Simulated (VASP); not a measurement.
# Ti2OsPt5: accuracy against cost in the smearing and plane-wave cutoff, part 3 of 5

Aim: find what the smearing and plane-wave cutoff change for Ti2OsPt5, and what they cost. The series runs use PBE, on a cell relaxed with PBE. The cell is invented: it takes the structure of COD entry 1539263, TiPt3 (space group 221 there), with some of its atoms replaced by other elements, volume scaled by an estimate. It may not be a known or stable phase.

VASP 6.6.1; PBE; plane waves and PAW (Pt, Os, Ti_sv); invented cell.

So far. Step 4 (Smearing: ISMEAR = -1, SIGMA = 0.01): The series starts at -7.9059 eV an atom and 0.00 GPa, after 17 cycles in 82 s. The entropy term T·S comes to 0.19 meV an atom in size. Step 5 (Smearing: ISMEAR = -1, SIGMA = 0.05): Against the run before the energy at zero width moves by -0.01 meV an atom while the pressure stays within 0.01 GPa, after 17 cycles in 80 s. The entropy term T·S comes to 4.50 meV an atom in size. The relaxed cell has a = 5.509, c = 7.975 Å (conventional setting).

## 6. Smearing: ISMEAR = -1, SIGMA = 0.1

Contents of INCAR:

```
SYSTEM = Ti2OsPt5
PREC = Accurate
ENCUT = 400
EDIFF = 1E-06
NELM = 100
ISMEAR = -1
SIGMA = 0.1
LREAL = .FALSE.
ALGO = Normal
GGA = PE
LORBIT = 11
LWAVE = .FALSE.
LCHARG = .FALSE.
KPAR = 4
ISIF = 2
```

Contents of POSCAR:

```
Ti2OsPt5
1.0
   -2.7545222433      2.7545222433      3.9876287078
    2.7545222433     -2.7545222433      3.9876287078
    2.7545222433      2.7545222433     -3.9876287078
Pt Os Ti
5 1 2
Direct
    0.5000000000      0.5000000000      0.0000000000
    0.0000000000      0.5000000000      0.0000000000
    0.5000000000      0.0000000000      0.0000000000
    0.5000000000      0.5000000000      0.5000000000
    0.0000000000      0.0000000000      0.5000000000
    0.0000000000      0.0000000000      0.0000000000
    0.0000000000      0.5000000000      0.5000000000
    0.5000000000      0.0000000000      0.5000000000
```

Contents of KPOINTS:

```
Automatic mesh
0
Gamma
7 7 7
0 0 0
```

PAW data sets: Pt, Os and Ti_sv (PBE family, release 64).

Run with:

```
$ mpirun -np 4 vasp_std
```

Output:

```text
[... set-up lines as in an earlier step ...]
 entering main loop
       N       E                     dE             d eps       ncg     rms          rms(c)
DAV:   1     0.768250765829E+03    0.76825E+03   -0.34429E+04  4024   0.152E+03
DAV:   2     0.266997488591E+02   -0.74155E+03   -0.70932E+03  4090   0.455E+02
DAV:   3    -0.628380731881E+02   -0.89538E+02   -0.85396E+02  6532   0.137E+02
DAV:   4    -0.695385797483E+02   -0.67005E+01   -0.66421E+01  5670   0.341E+01
[...]
DAV:  15    -0.633190167553E+02    0.17252E-05   -0.86317E-05  5811   0.534E-02    0.148E-02
DAV:  16    -0.633190145942E+02    0.21611E-05   -0.12858E-05  5395   0.212E-02    0.386E-03
DAV:  17    -0.633190138871E+02    0.70709E-06   -0.10377E-06  3019   0.803E-03
   1 F= -.63319014E+02 E0= -.63247615E+02  d E =-.142797E+00
```

Wall time 86 s (4 MPI ranks of Intel Xeon Platinum 8488C (Sapphire Rapids), shared host); peak memory 1.2 GiB.

Parts of OUTCAR (step 6):

```text
  Total        0.0669240      0.0669240      0.0797046      0.0000000     -0.0000000      0.0000000
  in kB        0.8859820      0.8859820      1.0551808      0.0000000     -0.0000000      0.0000000
  external PRESSURE =       0.9423816 kB  Pullay stress =       0.0000000 kB

 POSITION                                       TOTAL-FORCE (eV/Angst)
 -----------------------------------------------------------------------------------
      0.00000      0.00000      3.98763         0.000000     -0.000000     -0.000000
      1.37726     -1.37726      1.99381         0.000000     -0.000000     -0.000000
     -1.37726      1.37726      1.99381         0.000000      0.000000      0.000000
      1.37726      1.37726      1.99381         0.000000     -0.000000     -0.000000
      1.37726      1.37726     -1.99381         0.000000     -0.000000     -0.000000
      0.00000      0.00000      0.00000         0.000000     -0.000000     -0.000000
      2.75452      0.00000      0.00000        -0.000000     -0.000000     -0.000000
      0.00000      2.75452      0.00000        -0.000000      0.000000      0.000000
 -----------------------------------------------------------------------------------
    total drift:                                0.000000      0.000000     -0.000000

  FREE ENERGIE OF THE ION-ELECTRON SYSTEM (eV)
  ---------------------------------------------------
  free  energy   TOTEN  =       -63.3190138871 eV

  energy  without entropy=      -63.1762166712  energy(sigma->0) =      -63.24761528

[... 2 parts as in an earlier step ...]

[... 1 further part left out ...]
[key lines of the parts left out:]
E-fermi :  10.7229
```

Against the run before the energy at zero width moves by -0.01 meV an atom and the pressure by +0.09 GPa, after 17 cycles in 86 s. The entropy term T·S comes to 17.85 meV an atom in size.

## 7. Smearing: ISMEAR = -1, SIGMA = 0.2

Changes to INCAR since step 6:

```diff
@@ -6,3 +6,3 @@
 ISMEAR = -1
-SIGMA = 0.1
+SIGMA = 0.2
 LREAL = .FALSE.
```

POSCAR is that of step 6.

KPOINTS is that of step 6.

Run with:

```
$ mpirun -np 4 vasp_std
```

Output:

```text
[... set-up lines as in an earlier step ...]
 entering main loop
       N       E                     dE             d eps       ncg     rms          rms(c)
DAV:   1     0.768138780359E+03    0.76814E+03   -0.34429E+04  4024   0.152E+03
DAV:   2     0.264723844237E+02   -0.74167E+03   -0.70950E+03  4090   0.455E+02
DAV:   3    -0.629900825772E+02   -0.89462E+02   -0.85303E+02  6532   0.137E+02
DAV:   4    -0.697109366547E+02   -0.67209E+01   -0.66631E+01  5670   0.341E+01
[...]
DAV:  15    -0.635466613371E+02    0.56006E-05   -0.10627E-04  5564   0.560E-02    0.149E-02
DAV:  16    -0.635466603850E+02    0.95214E-06   -0.20135E-05  5404   0.204E-02    0.565E-03
DAV:  17    -0.635466601674E+02    0.21755E-06   -0.79591E-06  3374   0.892E-03
   1 F= -.63546660E+02 E0= -.63224159E+02  d E =-.645002E+00
```

The job ended after 81 s (4 MPI ranks; peak memory 1.2 GiB).

Parts of OUTCAR (step 7):

```text
  Total        0.5182266      0.5182266      0.3015188      0.0000000     -0.0000000      0.0000000
  in kB        6.8606143      6.8606143      3.9916982      0.0000000     -0.0000000      0.0000000
  external PRESSURE =       5.9043089 kB  Pullay stress =       0.0000000 kB

 POSITION                                       TOTAL-FORCE (eV/Angst)
 -----------------------------------------------------------------------------------
      0.00000      0.00000      3.98763         0.000000     -0.000000      0.000000
      1.37726     -1.37726      1.99381         0.000000      0.000000      0.000000
     -1.37726      1.37726      1.99381        -0.000000      0.000000      0.000000
      1.37726      1.37726      1.99381        -0.000000     -0.000000      0.000000
      1.37726      1.37726     -1.99381        -0.000000      0.000000      0.000000
      0.00000      0.00000      0.00000         0.000000      0.000000      0.000000
      2.75452      0.00000      0.00000        -0.000000      0.000000     -0.000000
      0.00000      2.75452      0.00000         0.000000     -0.000000      0.000000
 -----------------------------------------------------------------------------------
    total drift:                                0.000000      0.000000     -0.000000

  FREE ENERGIE OF THE ION-ELECTRON SYSTEM (eV)
  ---------------------------------------------------
  free  energy   TOTEN  =       -63.5466601674 eV

  energy  without entropy=      -62.9016586053  energy(sigma->0) =      -63.22415939

[... 2 parts as in an earlier step ...]

[... 1 further part left out ...]
[key lines of the parts left out:]
E-fermi :  10.7496
```

Against the run before the energy at zero width moves by +2.93 meV an atom and the pressure by +0.50 GPa, after 17 cycles in 81 s. The entropy term T·S comes to 80.63 meV an atom in size.

## 8. Smearing: ISMEAR = 1, SIGMA = 0.01

Changes to INCAR since step 7:

```diff
@@ -5,4 +5,4 @@
 NELM = 100
-ISMEAR = -1
-SIGMA = 0.2
+ISMEAR = 1
+SIGMA = 0.01
 LREAL = .FALSE.
```

POSCAR is that of step 7.

KPOINTS is that of step 7.

Run with:

```
$ mpirun -np 4 vasp_std
```

Output:

```text
[... set-up lines as in an earlier step ...]
 entering main loop
       N       E                     dE             d eps       ncg     rms          rms(c)
DAV:   1     0.768287779270E+03    0.76829E+03   -0.34429E+04  4024   0.152E+03
DAV:   2     0.267763372757E+02   -0.74151E+03   -0.70927E+03  4090   0.455E+02
DAV:   3    -0.627879782805E+02   -0.89564E+02   -0.85469E+02  6532   0.137E+02
DAV:   4    -0.694702924703E+02   -0.66823E+01   -0.66278E+01  5670   0.340E+01
[...]
DAV:  14    -0.632473997646E+02    0.27594E-04   -0.59307E-04  5740   0.130E-01    0.149E-02
DAV:  15    -0.632474027096E+02   -0.29450E-05   -0.35873E-05  5842   0.393E-02    0.109E-02
DAV:  16    -0.632474017158E+02    0.99382E-06   -0.39351E-06  4179   0.122E-02
   1 F= -.63247402E+02 E0= -.63247391E+02  d E =-.312790E-04
```

It took 70 s on 4 MPI ranks; peak memory 1.2 GiB.

OUTCAR, selected parts (step 8):

```text
  Total        0.0029700      0.0029700     -0.0159065      0.0000000      0.0000000      0.0000000
  in kB        0.0393188      0.0393188     -0.2105802      0.0000000      0.0000000      0.0000000
  external PRESSURE =      -0.0439809 kB  Pullay stress =       0.0000000 kB

 POSITION                                       TOTAL-FORCE (eV/Angst)
 -----------------------------------------------------------------------------------
      0.00000      0.00000      3.98763         0.000000      0.000000     -0.000000
      1.37726     -1.37726      1.99381        -0.000000      0.000000     -0.000000
     -1.37726      1.37726      1.99381        -0.000000      0.000000     -0.000000
      1.37726      1.37726      1.99381        -0.000000      0.000000      0.000000
      1.37726      1.37726     -1.99381        -0.000000      0.000000     -0.000000
      0.00000      0.00000      0.00000        -0.000000      0.000000     -0.000000
      2.75452      0.00000      0.00000        -0.000000     -0.000000     -0.000000
      0.00000      2.75452      0.00000         0.000000     -0.000000     -0.000000
 -----------------------------------------------------------------------------------
    total drift:                                0.000000      0.000000     -0.000000

  FREE ENERGIE OF THE ION-ELECTRON SYSTEM (eV)
  ---------------------------------------------------
  free  energy   TOTEN  =       -63.2474017158 eV

  energy  without entropy=      -63.2473704368  energy(sigma->0) =      -63.24739129

[... 2 parts as in an earlier step ...]

[... 1 further part left out ...]
[key lines of the parts left out:]
E-fermi :  10.7120
```

Against the first of the series the energy at zero width moves by +0.01 meV an atom and the pressure by -0.01 GPa, after 16 cycles in 70 s. The entropy term T·S comes to 0.00 meV an atom in size.

## 9. Smearing: ISMEAR = 1, SIGMA = 0.05

Changes to INCAR since step 8:

```diff
@@ -6,3 +6,3 @@
 ISMEAR = 1
-SIGMA = 0.01
+SIGMA = 0.05
 LREAL = .FALSE.
```

POSCAR is that of step 8.

KPOINTS is that of step 8.

Run with:

```
$ mpirun -np 4 vasp_std
```

Output:

```text
[... set-up lines as in an earlier step ...]
 entering main loop
       N       E                     dE             d eps       ncg     rms          rms(c)
DAV:   1     0.768287390181E+03    0.76829E+03   -0.34429E+04  4024   0.152E+03
DAV:   2     0.267763162812E+02   -0.74151E+03   -0.70924E+03  4090   0.455E+02
DAV:   3    -0.627885978156E+02   -0.89565E+02   -0.85468E+02  6532   0.137E+02
DAV:   4    -0.694707400977E+02   -0.66821E+01   -0.66321E+01  5670   0.340E+01
[...]
DAV:  15    -0.632475642518E+02   -0.25968E-05   -0.60536E-05  5908   0.479E-02    0.143E-02
DAV:  16    -0.632475616569E+02    0.25949E-05   -0.10243E-05  5306   0.191E-02    0.320E-03
DAV:  17    -0.632475612926E+02    0.36431E-06   -0.37738E-07  2911   0.491E-03
   1 F= -.63247561E+02 E0= -.63247543E+02  d E =-.542212E-04
```

Wall time 68 s (4 MPI ranks); peak memory 1.2 GiB; 4.5 min of CPU time.

From OUTCAR (step 9):

```text
  Total       -0.0139007     -0.0139007      0.0222795      0.0000000      0.0000000      0.0000000
  in kB       -0.1840266     -0.1840266      0.2949507      0.0000000      0.0000000      0.0000000
  external PRESSURE =      -0.0243675 kB  Pullay stress =       0.0000000 kB

 POSITION                                       TOTAL-FORCE (eV/Angst)
 -----------------------------------------------------------------------------------
      0.00000      0.00000      3.98763        -0.000000      0.000000     -0.000000
      1.37726     -1.37726      1.99381         0.000000     -0.000000      0.000000
     -1.37726      1.37726      1.99381         0.000000      0.000000     -0.000000
      1.37726      1.37726      1.99381        -0.000000     -0.000000      0.000000
      1.37726      1.37726     -1.99381        -0.000000     -0.000000     -0.000000
      0.00000      0.00000      0.00000        -0.000000     -0.000000     -0.000000
      2.75452      0.00000      0.00000         0.000000     -0.000000     -0.000000
      0.00000      2.75452      0.00000        -0.000000      0.000000     -0.000000
 -----------------------------------------------------------------------------------
    total drift:                                0.000000      0.000000     -0.000000

  FREE ENERGIE OF THE ION-ELECTRON SYSTEM (eV)
  ---------------------------------------------------
  free  energy   TOTEN  =       -63.2475612926 eV

  energy  without entropy=      -63.2475070714  energy(sigma->0) =      -63.24754322

[... 2 parts as in an earlier step ...]

[... 1 further part left out ...]
[key lines of the parts left out:]
E-fermi :  10.7061
```

Against the run before the energy at zero width moves by -0.02 meV an atom while the pressure stays within 0.01 GPa, after 17 cycles in 68 s. The entropy term T·S comes to 0.01 meV an atom in size.

## 10. Smearing: ISMEAR = 1, SIGMA = 0.1

Changes to INCAR since step 9:

```diff
@@ -6,3 +6,3 @@
 ISMEAR = 1
-SIGMA = 0.05
+SIGMA = 0.1
 LREAL = .FALSE.
```

POSCAR is that of step 9.

KPOINTS is that of step 9.

Run with:

```
$ mpirun -np 4 vasp_std
```

Output:

```text
[... set-up lines as in an earlier step ...]
 entering main loop
       N       E                     dE             d eps       ncg     rms          rms(c)
DAV:   1     0.768286631518E+03    0.76829E+03   -0.34429E+04  4024   0.152E+03
DAV:   2     0.267768262985E+02   -0.74151E+03   -0.70925E+03  4090   0.455E+02
DAV:   3    -0.627890158883E+02   -0.89566E+02   -0.85442E+02  6532   0.137E+02
DAV:   4    -0.694720514065E+02   -0.66830E+01   -0.66320E+01  5670   0.340E+01
[...]
DAV:  15    -0.632473573982E+02   -0.78986E-06   -0.74627E-05  5987   0.525E-02    0.141E-02
DAV:  16    -0.632473549191E+02    0.24791E-05   -0.93963E-06  5150   0.181E-02    0.338E-03
DAV:  17    -0.632473545199E+02    0.39914E-06   -0.29646E-07  2886   0.398E-03
   1 F= -.63247355E+02 E0= -.63247573E+02  d E =0.654999E-03
```

The job ended after 84 s (4 MPI ranks; peak memory 1.2 GiB; 5.5 min of CPU time).

OUTCAR, selected parts (step 10):

```text
  Total       -0.0324114     -0.0324114      0.0407548      0.0000000      0.0000000      0.0000000
  in kB       -0.4290832     -0.4290832      0.5395384      0.0000000      0.0000000      0.0000000
  external PRESSURE =      -0.1062094 kB  Pullay stress =       0.0000000 kB

 POSITION                                       TOTAL-FORCE (eV/Angst)
 -----------------------------------------------------------------------------------
      0.00000      0.00000      3.98763         0.000000      0.000000      0.000000
      1.37726     -1.37726      1.99381        -0.000000      0.000000     -0.000000
     -1.37726      1.37726      1.99381         0.000000     -0.000000      0.000000
      1.37726      1.37726      1.99381         0.000000     -0.000000      0.000000
      1.37726      1.37726     -1.99381         0.000000     -0.000000      0.000000
      0.00000      0.00000      0.00000         0.000000      0.000000     -0.000000
      2.75452      0.00000      0.00000         0.000000      0.000000     -0.000000
      0.00000      2.75452      0.00000        -0.000000      0.000000     -0.000000
 -----------------------------------------------------------------------------------
    total drift:                                0.000000      0.000000     -0.000000

  FREE ENERGIE OF THE ION-ELECTRON SYSTEM (eV)
  ---------------------------------------------------
  free  energy   TOTEN  =       -63.2473545199 eV

  energy  without entropy=      -63.2480095187  energy(sigma->0) =      -63.24757285

[... 2 parts as in an earlier step ...]

[... 1 further part left out ...]
[key lines of the parts left out:]
E-fermi :  10.6964
```

Against the run before the energy at zero width stays within 0.01 meV an atom; the pressure moves by -0.01 GPa, after 17 cycles in 84 s. The entropy term T·S comes to 0.08 meV an atom in size.

## 11. Smearing: ISMEAR = 1, SIGMA = 0.2

Changes to INCAR since step 10:

```diff
@@ -6,3 +6,3 @@
 ISMEAR = 1
-SIGMA = 0.1
+SIGMA = 0.2
 LREAL = .FALSE.
```

POSCAR is that of step 10.

KPOINTS is that of step 10.

Run with:

```
$ mpirun -np 4 vasp_std
```

Output:

```text
[... set-up lines as in an earlier step ...]
 entering main loop
       N       E                     dE             d eps       ncg     rms          rms(c)
DAV:   1     0.768285969075E+03    0.76829E+03   -0.34429E+04  4024   0.152E+03
DAV:   2     0.267768620992E+02   -0.74151E+03   -0.70928E+03  4090   0.455E+02
DAV:   3    -0.627880448330E+02   -0.89565E+02   -0.85424E+02  6532   0.137E+02
DAV:   4    -0.694760751619E+02   -0.66880E+01   -0.66308E+01  5670   0.340E+01
[...]
DAV:  15    -0.632475874694E+02    0.19324E-05   -0.83209E-05  5828   0.537E-02    0.145E-02
DAV:  16    -0.632475850520E+02    0.24174E-05   -0.11662E-05  5413   0.200E-02    0.357E-03
DAV:  17    -0.632475845932E+02    0.45884E-06   -0.67535E-07  2975   0.661E-03
   1 F= -.63247585E+02 E0= -.63247661E+02  d E =0.229579E-03
```

It took 81 s on 4 MPI ranks; peak memory 1.2 GiB; 5.3 min of CPU time.

Parts of OUTCAR (step 11):

```text
  Total       -0.0519215     -0.0519215      0.0165770      0.0000000     -0.0000000      0.0000000
  in kB       -0.6873702     -0.6873702      0.2194566      0.0000000     -0.0000000      0.0000000
  external PRESSURE =      -0.3850946 kB  Pullay stress =       0.0000000 kB

 POSITION                                       TOTAL-FORCE (eV/Angst)
 -----------------------------------------------------------------------------------
      0.00000      0.00000      3.98763         0.000000     -0.000000     -0.000000
      1.37726     -1.37726      1.99381         0.000000      0.000000     -0.000000
     -1.37726      1.37726      1.99381        -0.000000     -0.000000     -0.000000
      1.37726      1.37726      1.99381         0.000000      0.000000     -0.000000
      1.37726      1.37726     -1.99381         0.000000      0.000000     -0.000000
      0.00000      0.00000      0.00000         0.000000      0.000000     -0.000000
      2.75452      0.00000      0.00000         0.000000      0.000000     -0.000000
      0.00000      2.75452      0.00000        -0.000000      0.000000      0.000000
 -----------------------------------------------------------------------------------
    total drift:                                0.000000      0.000000     -0.000000

  FREE ENERGIE OF THE ION-ELECTRON SYSTEM (eV)
  ---------------------------------------------------
  free  energy   TOTEN  =       -63.2475845932 eV

  energy  without entropy=      -63.2478141726  energy(sigma->0) =      -63.24766112

[... 2 parts as in an earlier step ...]

[... 1 further part left out ...]
[key lines of the parts left out:]
E-fermi :  10.6983
```

Against the run before the energy at zero width moves by -0.01 meV an atom and the pressure by -0.03 GPa, after 17 cycles in 81 s. The entropy term T·S comes to 0.03 meV an atom in size.

(Continued in part 4 of 5.)

[Lines on the potential files, build, host, timing and source positions are cut from VASP's logs without a mark.]

[Logs are printed without paths, hosts, clocks, repeated set-up lines and the standing remarks that a program may print on its own settings, such as how far it seeks lower states.]

[Hosts, paths, dates, database ids (printed as entryN), source tags and the programs' standing remarks are cut or masked in the printed files.]

[A measured line is paired with the nearest computed mode of its activity, which favours agreement.]

[In band tables of VASP the shares of atoms and orbitals are scaled to a sum of 1 inside the atoms' spheres.]
